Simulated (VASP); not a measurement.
**Ir3W: relaxation of cell and atoms with PBE**

Crystal: Ir3W.

```
Ir W
1.0
     5.54599    0.00000    0.00000
    -2.77299    4.80296    0.00000
     0.00000    0.00000    4.42791
Ir W
6 2
Direct
  0.83371 0.66741 0.25000
  0.16629 0.83371 0.75000
  0.33259 0.16629 0.25000
  0.16629 0.33259 0.75000
  0.83371 0.16629 0.25000
  0.66741 0.83371 0.75000
  0.33333 0.66667 0.25000
  0.66667 0.33333 0.75000
```

* Program: VASP 6.6.1
* Task: relaxation of cell and atoms
* Functional: PBE
* Potentials or basis: VASP PAW PBE potentials, release 64 (Ir, W_sv)
* Cutoff: 520 eV
* k mesh: 7 × 7 × 7
* Occupations: gaussian, width 0.1 eV
* Spin: no spin polarisation
* Further INCAR settings: ALGO = Normal; EDIFF = 1e-07; IBRION = 2; POTIM = 0.3; EDIFFG = -0.005; NSW = 60; ISIF = 3

- Energy gained by relaxing: 0.0 meV/atom
- Ionic steps: 2
- Pressure after relaxing: 0.0 GPa
- Band gap on the k mesh: none (metal or under the smearing width)

Final structure:
```cif
data_structure
_symmetry_space_group_name_H-M 'P 1'
_symmetry_Int_Tables_number 1
_cell_length_a 5.5452
_cell_length_b 5.5452
_cell_length_c 4.4288
_cell_angle_alpha 90.000
_cell_angle_beta 90.000
_cell_angle_gamma 120.000
_cell_volume 117.94
loop_
_atom_site_label
_atom_site_type_symbol
_atom_site_fract_x
_atom_site_fract_y
_atom_site_fract_z
_atom_site_occupancy
Ir1 Ir 0.83371 0.66743 0.25000 1
Ir2 Ir 0.16629 0.83371 0.75000 1
Ir3 Ir 0.33257 0.16629 0.25000 1
Ir4 Ir 0.16629 0.33257 0.75000 1
Ir5 Ir 0.83371 0.16629 0.25000 1
Ir6 Ir 0.66743 0.83371 0.75000 1
W1 W 0.33333 0.66667 0.25000 1
W2 W 0.66667 0.33333 0.75000 1
```

Levels at points of the mesh, in eV from the Fermi level:
```csv
k point,band 38,band 39,band 40,band 41,band 42,band 43,band 44,band 45
"(0.00, 0.00, 0.00)",-1.69,-0.39,0.51,0.92,0.94,1.38,1.38,1.87
```

Run time: 110 s on 4 MPI ranks on AMD EPYC 7R13 Processor (Zen 3), with other jobs on the host, peak memory 0.33 GiB a rank.

The run has no spin-orbit coupling, so splittings on Ir, W are missing.
